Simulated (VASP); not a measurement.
# MgTe2Pb: what each functional gives, and what it costs, part 2 of 8

How does the gap of MgTe2Pb depend on the functional? The cell is invented: it takes the structure of a Materials Project entry for MgCdTe2 (space group 115 there), with some of its atoms replaced by other elements, volume scaled by an estimate. It may not be a known or stable phase. LASPH is on for some levels and off for others; the table marks which.

VASP 6.6.1, plane waves and PAW; the level of theory is named at each step.

So far. Step 2 (Rough relaxation of the start cell): It ends with a largest force of 0.007 eV/Å and a pressure of 0.00 GPa. Step 3 (Second relaxation): It ends with a largest force of 0.007 eV/Å and a pressure of 0.03 GPa. The volume moved by under 0.01 %: the run met its threshold at the first step. The relaxed cell has a = 4.856, c = 6.989 Å (conventional setting).

## 4. Bands with PBE, k 3×3×2

Level of this step: PBE; plane waves and PAW (Pb_d, Te, Mg); invented cell (VASP).

The mesh alone shows little of the dispersion and can miss band extrema, so KPOINTS_OPT adds a path through the symmetry points after the self-consistent cycle.

File INCAR:

```
SYSTEM = MgTe2Pb
PREC = Accurate
ENCUT = 400
EDIFF = 1E-06
NELM = 100
ISMEAR = 0
SIGMA = 0.02
LREAL = .FALSE.
ALGO = Normal
GGA = PE
NBANDS = 28
LORBIT = 11
LWAVE = .FALSE.
LCHARG = .FALSE.
KPAR = 2
NCORE = 2
```

File POSCAR:

```
MgTe2Pb
1.0
    4.8556872069      0.0000000000      0.0000000000
    0.0000000000      4.8556872069      0.0000000000
    0.0000000000      0.0000000000      6.9888935447
Pb Te Mg
1 2 1
Direct
    0.0000000000      0.0000000000      0.0000000000
    0.0000000000      0.5000000000      0.2884569215
    0.5000000000      0.0000000000      0.7115430785
    0.5000000000      0.5000000000      0.5000000000
```

File KPOINTS:

```
Automatic mesh
0
Gamma
3 3 2
0 0 0
```

File KPOINTS_OPT:

```
Line mode
16
Line-mode
Reciprocal
  0.00000000   0.00000000   0.00000000 GAMMA
  0.00000000   0.50000000   0.00000000 X

  0.00000000   0.50000000   0.00000000 X
  0.50000000   0.50000000   0.00000000 M

  0.50000000   0.50000000   0.00000000 M
  0.00000000   0.00000000   0.00000000 GAMMA

  0.00000000   0.00000000   0.00000000 GAMMA
  0.00000000   0.00000000   0.50000000 Z

  0.00000000   0.00000000   0.50000000 Z
  0.00000000   0.50000000   0.50000000 R

  0.00000000   0.50000000   0.50000000 R
  0.50000000   0.50000000   0.50000000 A

  0.50000000   0.50000000   0.50000000 A
  0.00000000   0.00000000   0.50000000 Z

  0.00000000   0.50000000   0.00000000 X
  0.00000000   0.50000000   0.50000000 R

  0.50000000   0.50000000   0.00000000 M
  0.50000000   0.50000000   0.50000000 A
```

PAW data sets: Pb_d, Te and Mg (PBE family, release 64).

Command:

```sh
mpirun -np 4 vasp_std
```

Numbers of over 12 decimals in the logs are rounded to 6 here.

Output:

```text
[banner, memory and clock lines left out]
running    4 mpi-ranks, on    1 nodes
 distrk:  each k-point on    2 cores,    2 groups
 distr:  one band on    2 cores,    1 groups

 POSCAR found type information on POSCAR PbTeMg
 POSCAR found :  3 types and       4 ions
 LDA part: xc-table for (Slater+PW92), standard interpolation
 POSCAR, INCAR and KPOINTS ok, starting setup
 FFT: planning ... GRIDC
 FFT: planning ... GRID_SOFT
 FFT: planning ... GRID
 WAVECAR not read
 entering main loop
       N       E                     dE             d eps       ncg     rms          rms(c)
DAV:   1     0.187644488711E+03    0.18764E+03   -0.93867E+03   336   0.676E+02
DAV:   2     0.280851914983E+01   -0.18484E+03   -0.17480E+03   360   0.202E+02
DAV:   3    -0.132925786867E+02   -0.16101E+02   -0.15934E+02   444   0.682E+01
DAV:   4    -0.138457381198E+02   -0.55316E+00   -0.55287E+00   428   0.155E+01
DAV:   5    -0.138606923003E+02   -0.14954E-01   -0.14953E-01   468   0.207E+00    0.415E+00
DAV:   6    -0.134096407795E+02    0.45105E+00   -0.67004E-01   436   0.345E+00    0.246E+00
DAV:   7    -0.133765840636E+02    0.33057E-01   -0.30025E-01   376   0.162E+00    0.140E+00
DAV:   8    -0.133826396680E+02   -0.60556E-02   -0.30224E-02   396   0.102E+00    0.411E-01
DAV:   9    -0.133834145875E+02   -0.77492E-03   -0.45158E-03   424   0.404E-01    0.197E-01
DAV:  10    -0.133841440229E+02   -0.72944E-03   -0.12194E-03   384   0.143E-01    0.554E-02
DAV:  11    -0.133843945294E+02   -0.25051E-03   -0.41932E-04   368   0.884E-02    0.405E-02
DAV:  12    -0.133843800720E+02    0.14457E-04   -0.43758E-05   436   0.269E-02    0.197E-02
DAV:  13    -0.133843989029E+02   -0.18831E-04   -0.49925E-05   368   0.213E-02    0.175E-02
DAV:  14    -0.133843991091E+02   -0.20628E-06   -0.15449E-06   328   0.656E-03
   1 F= -.13384399E+02 E0= -.13384399E+02  d E =-.745698E-12
 Start KPOINTS_OPT (optional k-point list driver)
k-point batch [1-6\144]
       N       E                     dE             ncg
DAV:   1     0.183401123500E+03   -0.11849E+03      336
DAV:   2    -0.925507263364E+03   -0.11089E+04      388
DAV:   3    -0.101655411142E+04   -0.91047E+02      436
DAV:   4    -0.101953919007E+04   -0.29851E+01      404
DAV:   5    -0.101967573834E+04   -0.13655E+00      484
DAV:   6    -0.101968190371E+04   -0.61654E-02      440
DAV:   7    -0.101968194937E+04   -0.45663E-04      492
DAV:   8    -0.101968195020E+04   -0.82817E-06      360
[...]
k-point batch [139-144\144]
       N       E                     dE             ncg
DAV:   1     0.578310743687E+02   -0.41626E+04      336
DAV:   2    -0.975563665459E+03   -0.10334E+04      376
DAV:   3    -0.106087939610E+04   -0.85316E+02      440
DAV:   4    -0.106346283928E+04   -0.25834E+01      396
DAV:   5    -0.106360622057E+04   -0.14338E+00      540
DAV:   6    -0.106360714993E+04   -0.92936E-03      436
DAV:   7    -0.106360719131E+04   -0.41378E-04      532
DAV:   8    -0.106360719155E+04   -0.23919E-06      340
```

Run time: 21 s. Hardware: 4 MPI ranks of Intel Xeon 6975P-C (Granite Rapids), shared host; peak memory 0.67 GiB.

From OUTCAR (step 4):

```text
The static configuration has the point symmetry D_2d.

 Found      6 irreducible k-points:

   k-points           NKPTS =      6   k-points in BZ     NKDIM =      6   number of bands    NBANDS=     28

   dimension x,y,z NGX =    32 NGY =   32 NGZ =   48
   dimension x,y,z NGXF=    64 NGYF=   64 NGZF=   96

   NELECT =      28.0000    total number of electrons

 E-fermi :   2.6554

 k-point     1 :       0.0000    0.0000    0.0000
  band No.  band energies     occupation
    ...
     10       0.4278      2.00000
     11       0.8986      2.00000
     12       1.2771      2.00000
     13       1.6737      2.00000
     14       1.6737      2.00000
     15       4.3215      0.00000
     16       4.5729      0.00000
     17       5.0440      0.00000
     18       5.0440      0.00000
     19       5.8008      0.00000
    ...

 k-point     2 :       0.3333    0.0000    0.0000
  band No.  band energies     occupation
    ...
     10      -0.2330      2.00000
     11       0.6088      2.00000
     12       0.7872      2.00000
     13       1.4408      2.00000
     14       2.4784      2.00000
     15       4.6653      0.00000
     16       5.3169      0.00000
     17       5.3415      0.00000
     18       5.6264      0.00000
     19       7.4597      0.00000
    ...

  Total        0.1668080      0.1668080     -0.0202479      0.0000000      0.0000000      0.0000000
  in kB        1.6218756      1.6218756     -0.1968704      0.0000000      0.0000000      0.0000000
  external PRESSURE =       1.0156269 kB  Pullay stress =       0.0000000 kB

 POSITION                                       TOTAL-FORCE (eV/Angst)
 -----------------------------------------------------------------------------------
      0.00000      0.00000      0.00000        -0.000000      0.000000      0.000000
      0.00000      2.42784      2.01599         0.000000      0.000000     -0.047944
      2.42784      0.00000      4.97290        -0.000000      0.000000      0.047944
      2.42784      2.42784      3.49445        -0.000000     -0.000000      0.000000
 -----------------------------------------------------------------------------------
    total drift:                               -0.000000      0.000000      0.000000

  FREE ENERGIE OF THE ION-ELECTRON SYSTEM (eV)
  ---------------------------------------------------
  free  energy   TOTEN  =       -13.3843991091 eV

  energy  without entropy=      -13.3843991091  energy(sigma->0) =      -13.38439911

 total charge
# of ion       s       p       d       tot
------------------------------------------
    1        1.480   0.584   9.817  11.881
    2        1.355   2.064   0.011   3.429
    3        1.355   2.064   0.011   3.429
    4        0.169   0.116   0.022   0.307
--------------------------------------------------
tot          4.358   4.828   9.860  19.046

[... 5 parts as in an earlier step ...]

[... 6 further parts left out ...]
```

Spin-orbit coupling is off here; with elements this heavy it splits and shifts levels by tenths of an eV or more.

Numbers from this step:

| Item | Value |
| --- | --- |
| SCF cycles | 14 |
| bands | 28 |
| irreducible k-points | 6 |
| free energy (TOTEN) | -13.38 eV |
| Fermi energy | 2.655 eV |
| pressure | 0.1016 GPa |
| least gap on mesh and path | 0.8903 eV |
| least direct gap on mesh and path | 1.545 eV |
| valence top at k | 0.5, 0.5, 0.5 |
| least direct gap at k | 0, 0, 0.5 |

The electronic bands at the labelled points (eV, zero at the valence-band top; v1 is the highest filled band, c1 the lowest empty one):

```tsv
point	v4	v3	v2	v1	c1	c2	c3	c4
Γ	-2.05	-1.67	-1.27	-1.27	1.37	1.62	2.10	2.10
0.47 of the way	-2.34	-1.99	-1.38	-0.69	1.55	2.12	2.25	2.61
X	-2.76	-1.83	-1.80	-0.31	2.21	2.24	2.49	2.63
0.47 of the way	-2.69	-2.37	-2.22	-0.56	1.58	1.59	3.38	3.41
M	-2.59	-2.59	-2.30	-1.28	0.89	0.89	2.74	4.62
0.47 of the way	-2.82	-2.14	-2.04	-0.54	1.29	2.25	3.02	3.67
Γ	-2.05	-1.67	-1.27	-1.27	1.37	1.62	2.10	2.10
0.47 of the way	-2.40	-1.50	-1.50	-1.05	1.24	1.88	2.36	2.36
Z	-2.07	-1.95	-1.95	-0.57	0.98	2.26	2.63	2.73
0.53 of the way	-2.08	-1.94	-1.84	-0.90	1.56	2.33	2.41	2.74
R	-1.82	-1.82	-1.75	-1.65	1.13	2.14	2.86	2.99
0.47 of the way	-2.61	-2.23	-1.96	-0.58	1.73	1.93	3.47	3.66
A	-2.81	-2.81	-2.55	0.00	2.23	2.23	3.17	3.72
0.47 of the way	-2.82	-2.08	-1.72	-0.55	1.52	2.50	2.99	4.05
Z	-2.07	-1.95	-1.95	-0.57	0.98	2.26	2.63	2.73
jump to X	-2.76	-1.83	-1.80	-0.31	2.21	2.24	2.49	2.63
0.47 of the way	-2.30	-1.83	-1.78	-0.80	1.68	2.32	2.53	2.81
R	-1.82	-1.82	-1.75	-1.65	1.13	2.14	2.86	2.99
jump to M	-2.59	-2.59	-2.30	-1.28	0.89	0.89	2.74	4.62
0.47 of the way	-2.69	-2.69	-2.41	-0.70	1.35	1.35	3.16	3.98
A	-2.81	-2.81	-2.55	0.00	2.23	2.23	3.17	3.72
```

Of the projections kept (Pb, Te, Mg), the largest for each band there; the rest of the weight can lie on other orbitals:

```tsv
point	v4	v3	v2	v1	c1	c2	c3	c4
Γ	Te 0.70	Te 0.83	Te 0.90	Te 0.90	Pb 0.55	Te 0.49	Pb 0.72	Pb 0.72
X	Te 0.73	Te 0.93	Te 0.77	Te 0.78	Te 0.50	Pb 0.64	Pb 0.72	Te 0.53
M	Te 0.76	Te 0.76	Te 0.92	Te 0.77	Pb 0.59	Pb 0.59	Mg 0.50	Pb 0.54
Γ	Te 0.70	Te 0.83	Te 0.90	Te 0.90	Pb 0.55	Te 0.49	Pb 0.72	Pb 0.72
Z	Te 0.92	Te 0.75	Te 0.75	Te 0.79	Pb 0.73	Te 0.50	Te 0.64	Pb 0.64
R	Te 0.93	Te 0.86	Te 0.78	Te 0.79	Te 0.38	Pb 0.72	Pb 0.61	Te 0.39
```

The gap is 0.89 eV, indirect, from A to M.

## 5. Bands with LDA, k 3×3×2

This step: LDA; plane waves and PAW (Pb_d, Te, Mg); invented cell (VASP 6.6.1).

LDA, the lowest rung, knows the local density alone.

INCAR, as its differences from that of step 4:

```diff
@@ -9,3 +9,3 @@
 ALGO = Normal
-GGA = PE
+GGA = CA
 NBANDS = 28
```

POSCAR is that of step 4.

KPOINTS is that of step 4.

KPOINTS_OPT is that of step 4.

Command:

```sh
mpirun -np 4 vasp_std
```

Output:

```text
[banner, memory and clock lines left out]
running    4 mpi-ranks, on    1 nodes
 distrk:  each k-point on    2 cores,    2 groups
 distr:  one band on    2 cores,    1 groups

 POSCAR found type information on POSCAR PbTeMg
 POSCAR found :  3 types and       4 ions
|                                                                             |
|               ----> ADVICE to this user running VASP <----                  |
|                                                                             |
|     You enforced a specific xc type in the INCAR file but a different       |
|     [... a line on the potential file left out ...]
|     I HOPE YOU KNOW WHAT YOU ARE DOING!                                     |
|                                                                             |

 LDA part: xc-table for (Slater(with rela. corr.)+CA(PZ))
 , standard interpolation
 POSCAR, INCAR and KPOINTS ok, starting setup
 FFT: planning ... GRIDC
 FFT: planning ... GRID_SOFT
 FFT: planning ... GRID
 WAVECAR not read
 entering main loop
       N       E                     dE             d eps       ncg     rms          rms(c)
DAV:   1     0.186197775757E+03    0.18620E+03   -0.93470E+03   336   0.676E+02
DAV:   2     0.944012538311E+00   -0.18525E+03   -0.17526E+03   352   0.202E+02
DAV:   3    -0.152008894700E+02   -0.16145E+02   -0.15965E+02   436   0.678E+01
DAV:   4    -0.157615275227E+02   -0.56064E+00   -0.56020E+00   448   0.154E+01
DAV:   5    -0.157772777157E+02   -0.15750E-01   -0.15749E-01   456   0.211E+00    0.389E+00
DAV:   6    -0.152765047430E+02    0.50077E+00   -0.76349E-01   472   0.447E+00    0.227E+00
DAV:   7    -0.152264344657E+02    0.50070E-01   -0.25412E-01   376   0.168E+00    0.122E+00
DAV:   8    -0.152216112839E+02    0.48232E-02   -0.24427E-02   424   0.894E-01    0.382E-01
DAV:   9    -0.152213118978E+02    0.29939E-03   -0.49856E-03   432   0.384E-01    0.121E-01
DAV:  10    -0.152212519046E+02    0.59993E-04   -0.66115E-04   412   0.138E-01    0.477E-02
DAV:  11    -0.152213059235E+02   -0.54019E-04   -0.19241E-04   364   0.589E-02    0.373E-02
DAV:  12    -0.152212942729E+02    0.11651E-04   -0.23603E-05   376   0.206E-02    0.221E-02
DAV:  13    -0.152212954235E+02   -0.11506E-05   -0.42595E-06   376   0.694E-03    0.838E-03
DAV:  14    -0.152212950747E+02    0.34883E-06   -0.99279E-07   292   0.552E-03
   1 F= -.15221295E+02 E0= -.15221295E+02  d E =-.547050E-34
 Start KPOINTS_OPT (optional k-point list driver)
k-point batch [1-6\144]
       N       E                     dE             ncg
DAV:   1     0.142402331123E+03   -0.15949E+03      336
DAV:   2    -0.965868689322E+03   -0.11083E+04      380
DAV:   3    -0.105720638841E+04   -0.91338E+02      420
DAV:   4    -0.106021159311E+04   -0.30052E+01      412
DAV:   5    -0.106036604274E+04   -0.15445E+00      484
DAV:   6    -0.106037207593E+04   -0.60332E-02      444
DAV:   7    -0.106037212485E+04   -0.48919E-04      496
DAV:   8    -0.106037212567E+04   -0.81980E-06      360
[...]
k-point batch [139-144\144]
       N       E                     dE             ncg
DAV:   1     0.160656665665E+02   -0.42043E+04      336
DAV:   2    -0.101754053321E+04   -0.10336E+04      372
DAV:   3    -0.110234475699E+04   -0.84804E+02      448
DAV:   4    -0.110491109196E+04   -0.25663E+01      396
DAV:   5    -0.110505345793E+04   -0.14237E+00      548
DAV:   6    -0.110505437986E+04   -0.92193E-03      424
DAV:   7    -0.110505442074E+04   -0.40883E-04      540
DAV:   8    -0.110505442098E+04   -0.23451E-06      324
```

Run time: 21 s. Hardware: 4 MPI ranks; peak memory 0.64 GiB; 75 s of CPU time.

OUTCAR, selected parts (step 5):

```text
   NELECT =      28.0000    total number of electrons

 E-fermi :   2.4441

 k-point     1 :       0.0000    0.0000    0.0000
  band No.  band energies     occupation
    ...
     10       0.1426      2.00000
     11       0.5782      2.00000
     12       0.9864      2.00000
     13       1.4086      2.00000
     14       1.4086      2.00000
     15       3.9212      0.00000
     16       4.1666      0.00000
     17       4.6989      0.00000
     18       4.6989      0.00000
     19       5.4490      0.00000
    ...

  Total       -1.8972962     -1.8972962     -2.2918610      0.0000000      0.0000000      0.0000000
  in kB      -18.4474303    -18.4474303    -22.2837884      0.0000000      0.0000000      0.0000000
  external PRESSURE =     -19.7262163 kB  Pullay stress =       0.0000000 kB

 POSITION                                       TOTAL-FORCE (eV/Angst)
 -----------------------------------------------------------------------------------
      0.00000      0.00000      0.00000         0.000000     -0.000000      0.000000
      0.00000      2.42784      2.01599         0.000000      0.000000     -0.147054
      2.42784      0.00000      4.97290         0.000000     -0.000000      0.147054
      2.42784      2.42784      3.49445         0.000000     -0.000000      0.000000
 -----------------------------------------------------------------------------------
    total drift:                                0.000000      0.000000      0.000000

  FREE ENERGIE OF THE ION-ELECTRON SYSTEM (eV)
  ---------------------------------------------------
  free  energy   TOTEN  =       -15.2212950747 eV

  energy  without entropy=      -15.2212950747  energy(sigma->0) =      -15.22129507

[... 8 parts as in an earlier step ...]

[... 9 further parts left out ...]
```

The PAW data sets were made with PBE, though LDA sets exist; this is a small mismatch.

Numbers from this step:

```
free energy (TOTEN)               : -15.22 eV
Fermi energy                      : 2.444 eV
pressure                          : -1.973 GPa
least gap on mesh and path        : 0.7577 eV
least direct gap on mesh and path : 1.407 eV
```

The electronic bands at the labelled points (eV, zero at the valence-band top; v1 is the highest filled band, c1 the lowest empty one):

```tsv
point	v4	v3	v2	v1	c1	c2	c3	c4
Γ	-2.09	-1.68	-1.26	-1.26	1.25	1.50	2.03	2.03
0.47 of the way	-2.34	-2.00	-1.37	-0.70	1.44	2.00	2.18	2.53
X	-2.79	-1.81	-1.80	-0.32	2.11	2.14	2.43	2.53
0.47 of the way	-2.71	-2.39	-2.22	-0.57	1.46	1.48	3.29	3.33
M	-2.60	-2.60	-2.29	-1.31	0.76	0.76	2.63	4.56
0.47 of the way	-2.85	-2.15	-2.03	-0.55	1.18	2.15	2.92	3.59
Γ	-2.09	-1.68	-1.26	-1.26	1.25	1.50	2.03	2.03
0.47 of the way	-2.41	-1.49	-1.49	-1.07	1.11	1.77	2.30	2.30
Z	-2.06	-1.95	-1.95	-0.58	0.83	2.18	2.51	2.66
0.53 of the way	-2.09	-1.93	-1.85	-0.92	1.44	2.24	2.34	2.66
R	-1.81	-1.80	-1.75	-1.66	1.00	2.07	2.78	2.92
0.47 of the way	-2.62	-2.24	-1.95	-0.59	1.62	1.83	3.40	3.54
A	-2.83	-2.83	-2.55	0.00	2.13	2.13	3.10	3.62
0.47 of the way	-2.85	-2.08	-1.72	-0.56	1.41	2.41	2.89	3.94
Z	-2.06	-1.95	-1.95	-0.58	0.83	2.18	2.51	2.66
jump to X	-2.79	-1.81	-1.80	-0.32	2.11	2.14	2.43	2.53
0.47 of the way	-2.32	-1.81	-1.78	-0.82	1.57	2.25	2.44	2.72
R	-1.81	-1.80	-1.75	-1.66	1.00	2.07	2.78	2.92
jump to M	-2.60	-2.60	-2.29	-1.31	0.76	0.76	2.63	4.56
0.47 of the way	-2.71	-2.71	-2.41	-0.72	1.22	1.22	3.06	3.91
A	-2.83	-2.83	-2.55	0.00	2.13	2.13	3.10	3.62
```

Of the projections kept (Pb, Te, Mg), the largest for each band there; the rest of the weight can lie on other orbitals:

```tsv
point	v4	v3	v2	v1	c1	c2	c3	c4
Γ	Te 0.70	Te 0.82	Te 0.90	Te 0.90	Pb 0.53	Te 0.49	Pb 0.71	Pb 0.71
X	Te 0.72	Te 0.93	Te 0.77	Te 0.78	Te 0.51	Pb 0.63	Pb 0.71	Te 0.53
M	Te 0.76	Te 0.76	Te 0.92	Te 0.77	Pb 0.58	Pb 0.58	Mg 0.51	Pb 0.53
Γ	Te 0.70	Te 0.82	Te 0.90	Te 0.90	Pb 0.53	Te 0.49	Pb 0.71	Pb 0.71
Z	Te 0.91	Te 0.75	Te 0.75	Te 0.79	Pb 0.72	Te 0.50	Te 0.65	Pb 0.63
R	Te 0.85	Te 0.93	Te 0.77	Te 0.79	Te 0.39	Pb 0.72	Pb 0.60	Te 0.39
```

Force by atom:

```tsv
atom	x (eV/Å)	y (eV/Å)	z (eV/Å)	size
Pb1	0.000	0.000	0.000	0.000
Te2	0.000	0.000	-0.147	0.147
Te3	0.000	0.000	0.147	0.147
Mg4	0.000	0.000	0.000	0.000
```

The gap is 0.76 eV, indirect, from A to M. Against PBE that is -0.13 eV; the cost is about the same.

[end of part 2 of 8]

[Lines on the potential files, build, host, timing and source positions are cut from VASP's logs without a mark.]

[Logs are printed without paths, hosts, clocks, repeated set-up lines and the standing remarks that a program may print on its own settings, such as how far it seeks lower states.]

[Hosts, paths, dates, database ids (printed as entryN), source tags and the programs' standing remarks are cut or masked in the printed files.]

[A measured line is paired with the nearest computed mode of its activity, which favours agreement.]

[In band tables of VASP the shares of atoms and orbitals are scaled to a sum of 1 inside the atoms' spheres.]
